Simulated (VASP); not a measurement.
# CsLi2Br3 (P1) in VASP: single point with r2SCAN

Aim: the single point of CsLi2Br3 with r2SCAN.

Program: VASP 6.6.1. These are calculated values, not measurements. Logs are shortened: lines on timing, memory, paths and dates and some standing lists are left out, and cuts for length are marked.

### Step 1. The cell of the first run

The typed cell holds 6 atoms: a = 7.581 Å, b = 7.581 Å, c = 7.581 Å, α = 144.12°, β = 136.23°, γ = 57.84°.

### Step 2. Single point, r2SCAN

POSCAR

```
CsLi2Br3
1.0
   -2.3354078304      2.8259266677      6.6358930973
    2.3354078304     -2.8259266677      6.6358930973
    2.3354078304      2.8259266677     -6.6358930973
Cs Li Br
1 2 3
Direct
    0.0026519419      0.5023440121      0.5063249387
    0.2896994117      0.7382796715      0.4539922899
    0.6659970501      0.1607871786      0.4587242005
    0.7723377959      0.7769190803     -0.0016053588
    0.2247346898      0.2198448332      0.0007702336
    0.4927508701      0.0029562491      0.4908458293
```

INCAR.step1

```
PREC = Accurate
ENCUT = 520
ISMEAR = -1
SIGMA = 0.069
LREAL = False
LASPH = True
NELM = 60
NBANDS = 27
GGA = PE
ALGO = Normal
EDIFF = 1E-4
LWAVE = True
LCHARG = False
```

INCAR.step2

```
PREC = Accurate
ENCUT = 520
EDIFF = 1E-6
ISMEAR = -1
SIGMA = 0.069
LREAL = False
LASPH = True
NELM = 60
ALGO = Normal
ISIF = 2
LWAVE = False
LCHARG = False
METAGGA = R2SCAN
LMIXTAU = True
NBANDS = 27
ISTART = 1
```

KPOINTS

```
regular mesh
0
Gamma
  4 4 4
```

Potentials or basis: VASP PAW PBE potentials, release 64 (Cs_sv, Li_sv, Br).

Run with:

```bash
> cat potpaw_PBE.64/Cs_sv/POTCAR potpaw_PBE.64/Li_sv/POTCAR potpaw_PBE.64/Br/POTCAR > POTCAR
> cp INCAR.step1 INCAR
> mpirun -np 1 vasp_std > vasp.out
> cp INCAR.step2 INCAR
> mpirun -np 1 vasp_std > vasp.out
```

OUTCAR:

```text
PREC = Accurate
   ENCUT = 520
   EDIFF = 1E-6
   ISMEAR = -1
   LREAL = False
   LASPH = True
   NELM = 60
   ISIF = 2
   METAGGA = R2SCAN
   ISTART = 1

 ion  position               nearest neighbor table
   1  0.003  0.502  0.506-
   2  0.290  0.738  0.454-   5 2.29   5 2.70
   3  0.666  0.161  0.459-   6 2.41   4 2.53
   4  0.772  0.777  0.998-   3 2.53
   5  0.225  0.220  0.001-   2 2.29   2 2.70
   6  0.493  0.003  0.491-   3 2.41

  LATTYP: Found a body centered orthorhombic cell.
 ALAT       =     4.6708156608
 B/A-ratio  =     1.2100356224
 C/A-ratio  =     2.8414279557

  Lattice vectors:

 A1 = (  -2.3354078304,   2.8259266677,   6.6358930973)
 A2 = (   2.3354078304,  -2.8259266677,   6.6358930973)
 A3 = (   2.3354078304,   2.8259266677,  -6.6358930973)

Analysis of symmetry for initial positions (statically):
=====================================================================
 Subroutine PRICEL returns:
 Original cell was already a primitive cell.

 Routine SETGRP: Setting up the symmetry group for a
 body centered orthorhombic supercell.

 Subroutine GETGRP returns: Found  1 space group operations
 (whereof  1 operations were pure point group operations)
 out of a pool of  8 trial point group operations.

The static configuration has the point symmetry C_1 .

Analysis of symmetry for dynamics (positions and initial velocities):
=====================================================================
 Subroutine PRICEL returns:
 Original cell was already a primitive cell.

 Routine SETGRP: Setting up the symmetry group for a
 body centered orthorhombic supercell.

 Subroutine GETGRP returns: Found  1 space group operations
 (whereof  1 operations were pure point group operations)
 out of a pool of  8 trial point group operations.

The dynamic configuration has the point symmetry C_1 .

 Subroutine INISYM returns: Found  1 space group operations
 (whereof  1 operations are pure point group operations),
 and found     1 'primitive' translations

----------------------------------------------------------------------------------------

                                     Primitive cell

  volume of cell :     175.1794

  direct lattice vectors                    reciprocal lattice vectors
    -2.335407830  2.825926668  6.635893097     0.000000000  0.176933112  0.075347808
     2.335407830 -2.825926668  6.635893097     0.214095368  0.000000000  0.075347808
     2.335407830  2.825926668 -6.635893097     0.214095368  0.176933112  0.000000000

  length of vectors
     7.581231329  7.581231329  7.581231329     0.192308654  0.226967220  0.277744762

  position of ions in fractional coordinates (direct lattice)
     0.002651942  0.502344012  0.506324939
     0.289699412  0.738279672  0.453992290
     0.665997050  0.160787179  0.458724201
     0.772337796  0.776919080  0.998394641
     0.224734690  0.219844833  0.000770234
     0.492750870  0.002956249  0.490845829

  ion indices of the primitive-cell ions
   primitive index   ion index
                 1           1
                 2           2
                 3           3
                 4           4
                 5           5
                 6           6

----------------------------------------------------------------------------------------

 KPOINTS: regular mesh

Automatic generation of k-mesh.
 Grid dimensions read from file:
 generate k-points for:    4    4    4

 Generating k-lattice:

  Cartesian coordinates                     Fractional coordinates (reciprocal lattice)
     0.000000000  0.044233278  0.018836952     0.250000000  0.000000000  0.000000000
     0.053523842  0.000000000  0.018836952     0.000000000  0.250000000  0.000000000
     0.053523842  0.044233278  0.000000000     0.000000000  0.000000000  0.250000000

  Length of vectors
     0.048077163  0.056741805  0.069436191

  Shift w.r.t. Gamma in fractional coordinates (k-lattice)
     0.000000000  0.000000000  0.000000000

 Subroutine IBZKPT returns following result:
 ===========================================

 Found     36 irreducible k-points:

 Following reciprocal coordinates:
            Coordinates               Weight
  0.000000  0.000000  0.000000      1.000000
  0.250000  0.000000  0.000000      2.000000
  0.000000 -0.250000  0.250000      2.000000
  0.500000  0.000000  0.000000      1.000000
  0.000000  0.500000  0.500000      1.000000
  0.000000  0.250000  0.000000      2.000000
[... 16 lines left out ...]
  0.500000  0.250000  0.250000      2.000000
  0.500000  0.500000  0.000000      1.000000
 [... further k-points ...]
   k-points           NKPTS =     36   k-points in BZ     NKDIM =     36   number of bands    NBANDS=     27
   number of dos      NEDOS =    301   number of ions     NIONS =      6
   total plane-waves  NPLWV = 175616
   dimension x,y,z NGX =    56 NGY =   56 NGZ =   56
   dimension x,y,z NGXF=   112 NGYF=  112 NGZF=  112
   ions per type =               1   2   3
   NGX,Y,Z   is equivalent  to a cutoff of  12.28, 12.28, 12.28 a.u.
   NGXF,Y,Z  is equivalent  to a cutoff of  24.56, 24.56, 24.56 a.u.
 SYSTEM =  unknown system
   PREC   = accura    normal or accurate (medium, high low for compatibility)
   ISTART =      1    job   : 0-new  1-cont  2-samecut
   ICHARG =      0    charge: 1-file 2-atom 10-const
   ISPIN  =      1    spin polarized calculation?
   LNONCOLLINEAR =      F non collinear calculations
   LSORBIT =      F    spin-orbit coupling
   LASPH  =      T    aspherical Exc in radial PAW
   ENCUT  =  520.0 eV  38.22 Ry    6.18 a.u.  14.10 14.10 14.10*2*pi/ulx,y,z
   NELM   =     60;   NELMIN=  2; NELMDL=  0     # of ELM steps
   EDIFF  = 0.1E-05   stopping-criterion for ELM
   LREAL  =      F    real-space projection
   EDIFFG = 0.1E-04   stopping-criterion for IOM
   NSW    =      0    number of steps for IOM
   IBRION =     -1    ionic relax: 0-MD 1-quasi-New 2-CG
   NFREE  =      0    steps in history (QN), initial steepest desc. (CG)
   ISIF   =      2    stress and relaxation
   ISYM   =      2    0-nonsym 1-usesym 2-fastsym
   POTIM  = 0.5000    time-step for ionic-motion
   TEBEG  =    0.0;   TEEND  =   0.0 temperature during run
   PSTRESS=    0.0 pullay stress
   NELECT =      36.0000    total number of electrons
   NUPDOWN=      -1.0000    fix difference up-down
   EMIN   =  10.00;   EMAX   =-10.00  energy-range for DOS
   EFERMI =   0.00;   METHOD = LEGACY
   ISMEAR =    -1;   SIGMA  =   0.07  broadening in eV -4-tet -1-fermi 0-gaus
   EFERMI_NEDOS =   21; number of points for ismear=-14 and -15
   IALGO  =     38    algorithm
   IMIX   =      4    mixing-type and parameters
     AMIX     =   0.40;   BMIX     =  1.00
     AMIX_MAG =   1.60;   BMIX_MAG =  1.00
  volume/ion in A,a.u.               =      29.20       197.03
  Fermi-wavevector in a.u.,A,eV,Ry     =   0.966084  1.825633 12.698553  0.933317
  Thomas-Fermi vector in A             =   2.095855
   LORBIT       =      0    0 simple, 1 ext, 2 COOP (PROOUT), +10 PAW based schemes
   METAGGA = R2SCAN    functional components
   LHFCALC =     F    Hartree Fock is set to
   AEXX    =    0.0000 exact exchange contribution
   IVDW    =     0    specifies the selected vdW correction
   LEPSILON=     F    determine dielectric tensor
   LRPA    =     F    only Hartree local field effects (RPA)
 non-spin polarized calculation
  energy-cutoff  :      520.00
  volume of cell :      175.18
 maximum number of plane-waves:      4739
   NGX = 29   NGY = 29   NGZ = 29

 number of electron      35.9999999 magnetization

 Free energy of the ion-electron system (eV)
  ---------------------------------------------------
  ext. energy  EPLUGINS =         0.00000000
  ---------------------------------------------------
  free energy    TOTEN  =       -80.48676353 eV

  energy without entropy =      -80.48676353  energy(sigma->0) =      -80.48676353

 E-fermi :   0.8420     XC(G=0):  -8.2250

 val. band max:       -0.6914086560   @ k =   0.0000   0.0000   0.0000
 cond. band min:       4.4187518412   @ k =   0.0000   0.0000   0.0000
 fundamental gap:      5.1101604972
 Fermi energy:         0.8420308125

 k-point     1 :       0.0000    0.0000    0.0000
  band No.  band energies     occupation
      1     -46.6010      2.00000
      2     -46.3609      2.00000
      3     -20.9133      2.00000
      4     -14.4521      2.00000
      5     -13.9052      2.00000
      6     -13.7911      2.00000
[... 19 lines left out ...]
     26       8.1070      0.00000
     27       8.2397      0.00000

 k-point     2 :       0.2500    0.0000    0.0000
  band No.  band energies     occupation
      1     -46.6009      2.00000
      2     -46.3609      2.00000
      3     -20.9111      2.00000
      4     -14.3896      2.00000
      5     -13.9789      2.00000
      6     -13.8147      2.00000
[... 19 lines left out ...]
     26       7.9863      0.00000
     27       8.6418      0.00000

 k-point     3 :       0.0000   -0.2500    0.2500
  band No.  band energies     occupation
      1     -46.6009      2.00000
      2     -46.3609      2.00000
      3     -20.9111      2.00000
      4     -14.3888      2.00000
      5     -13.9796      2.00000
      6     -13.8148      2.00000
[... 19 lines left out ...]
     26       7.9887      0.00000
     27       8.5836      0.00000

 k-point     4 :       0.5000    0.0000    0.0000
  band No.  band energies     occupation
      1     -46.6009      2.00000
      2     -46.3608      2.00000
      3     -20.9090      2.00000
      4     -14.2891      2.00000
      5     -14.0885      2.00000
      6     -13.8404      2.00000
[... 19 lines left out ...]
     26       8.1634      0.00000
     27       8.3128      0.00000
[... 516 lines left out ...]
      4     -14.2817      2.00000
      5     -14.0687      2.00000
      6     -13.7929      2.00000
[... 19 lines left out ...]
     26       8.3035      0.00000
     27       8.8969      0.00000

 k-point    23 :       0.5000    0.2500    0.2500
  band No.  band energies     occupation
      1     -46.6009      2.00000
      2     -46.3608      2.00000
      3     -20.8902      2.00000
      4     -14.2809      2.00000
      5     -14.0702      2.00000
      6     -13.7922      2.00000
[... 19 lines left out ...]
     26       8.3069      0.00000
     27       8.8539      0.00000

 k-point    24 :       0.5000    0.5000    0.0000
  band No.  band energies     occupation
      1     -46.6009      2.00000
      2     -46.3608      2.00000
      3     -20.8893      2.00000
      4     -14.2767      2.00000
      5     -14.0642      2.00000
      6     -13.7951      2.00000
[... 19 lines left out ...]
     26       8.0711      0.00000
     27       8.5955      0.00000

 [... further k-points ...]

------------------------ aborting loop because EDIFF is reached ----------------------------------------

  FORCE on cell =-STRESS in cart. coord.  units (eV):
  Direction    XX          YY          ZZ          XY          YZ          ZX
  --------------------------------------------------------------------------------------
  -------------------------------------------------------------------------------------
  Total        1.1948933     -0.1241505      0.3463593      0.0027345      0.0663745      0.3484418
  in kB       10.9284033     -1.1354711      3.1677763      0.0250091      0.6070565      3.1868223
  external PRESSURE =       4.3202361 kB  Pullay stress =       0.0000000 kB

 VOLUME and BASIS-vectors are now :
 -----------------------------------------------------------------------------
  energy-cutoff  :      520.00
  volume of cell :      175.18
      direct lattice vectors                 reciprocal lattice vectors
    -2.335407830  2.825926668  6.635893097     0.000000000  0.176933112  0.075347808
     2.335407830 -2.825926668  6.635893097     0.214095368  0.000000000  0.075347808
     2.335407830  2.825926668 -6.635893097     0.214095368  0.176933112  0.000000000

 POSITION                                       TOTAL-FORCE (eV/Angst)
 -----------------------------------------------------------------------------------
      2.34946      0.01874     -0.00882        -0.030003     -0.094697     -0.119706
      2.10788      0.01529      3.80891         0.754428     -0.006047      0.587605
     -0.10856      2.72401      2.44241         0.149581     -0.000759      0.233955
      2.34236      2.80844      3.65546        -0.168701      0.043556     -0.019363
     -0.00962      0.01599      2.94507        -0.687052     -0.061844     -0.312370
      0.00246      2.77122      0.03226        -0.018254      0.119791     -0.370120
 -----------------------------------------------------------------------------------
    total drift:                               -0.010324     -0.006774     -0.000010

  FREE ENERGIE OF THE ION-ELECTRON SYSTEM (eV)
  ---------------------------------------------------
  free  energy   TOTEN  =       -80.4867635316 eV

  energy  without entropy=      -80.4867635316  energy(sigma->0) =      -80.48676353
```

Wall time 9.3 min (1 thread of Intel Xeon 6975P-C (Granite Rapids), shared host); peak memory 0.56 GiB.

What came out:

| Quantity | Value |
| --- | --- |
| Free energy | -80.4868 eV |
| Largest force | 0.956 eV/Å |
| Band gap on the k mesh | 5.11 eV |

Forces on the atoms (eV/Å):
```
Cs  -0.030 -0.095 -0.120
Li   0.754 -0.006  0.588
Li   0.150 -0.001  0.234
Br  -0.169  0.044 -0.019
Br  -0.687 -0.062 -0.312
Br  -0.018  0.120 -0.370
```

Caveat: the cutoff is under 1.25 times the usual one of these potentials, so pressure, stress and relaxed cells hold a basis-set (Pulay) error; the atoms stand as in a frame of molecular dynamics; the PAW data sets were made with another functional, which shifts forces and pressure a little; spin-orbit coupling is left out, which moves the levels of the heavy elements.
